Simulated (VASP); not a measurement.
Input of a VASP 6.6.1 run:

The input POSCAR:

```
LiPb
1.0
    3.5220000000      0.0000000000      0.0000000000
    0.0000000000      3.5220000000      0.0000000000
    0.0000000000      0.0000000000      3.5220000000
Pb Li
1 1
Cartesian
    0.0000000000      0.0000000000      0.0000000000
    1.7610000000      1.7610000000      1.7610000000
```

The input INCAR.step1:

```
SYSTEM = LiPb
PREC = Accurate
ENCUT = 520
EDIFF = 1E-5
ISMEAR = -1
SIGMA = 0.1
LREAL = .False.
LASPH = .True.
NELM = 100
ALGO = Normal
ISIF = 2
LWAVE = .True.
LCHARG = .False.
MAGMOM = 0 0 0 0 0 0
LORBIT = 11
LSORBIT = .True.
GGA_COMPAT = .False.
GGA = PE
```

Contents of INCAR.step2:

```
SYSTEM = LiPb
PREC = Accurate
ENCUT = 520
EDIFF = 1E-6
ISMEAR = -1
SIGMA = 0.1
LREAL = .False.
LASPH = .True.
NELM = 100
ALGO = Normal
ISIF = 2
LWAVE = .False.
LCHARG = .False.
MAGMOM = 0 0 0 0 0 0
LORBIT = 11
LSORBIT = .True.
GGA_COMPAT = .False.
GGA = PE
LHFCALC = .True.
HFSCREEN = 0.2
PRECFOCK = Fast
IVDW = 2
ISTART = 1
```

KPOINTS

```
regular mesh
0
Gamma
  4 4 4
  0 0 0
```

Potentials or basis: VASP PAW PBE potentials, release 64 (Pb_d, Li_sv).

The run is started by

```console
$ cat potpaw_PBE.64/Pb_d/POTCAR potpaw_PBE.64/Li_sv/POTCAR > POTCAR
$ cp INCAR.step1 INCAR
$ mpirun -np 1 vasp_ncl > vasp.out
$ cp INCAR.step2 INCAR
$ mpirun -np 1 vasp_ncl > vasp.out
```

(1) Predict the dispersion energy per atom.

Answers

(1) -0.645 eV.

Caveat: the k mesh is coarse (spacing up to 0.45 Å⁻¹), so the values aren't converged, least of all with exact exchange.

Timing: the VASP run behind this (2 atoms in its input) took 5.1 min (wall time) on one MPI rank of Intel Xeon 6975P-C (Granite Rapids). The host was shared, so the time is rough.
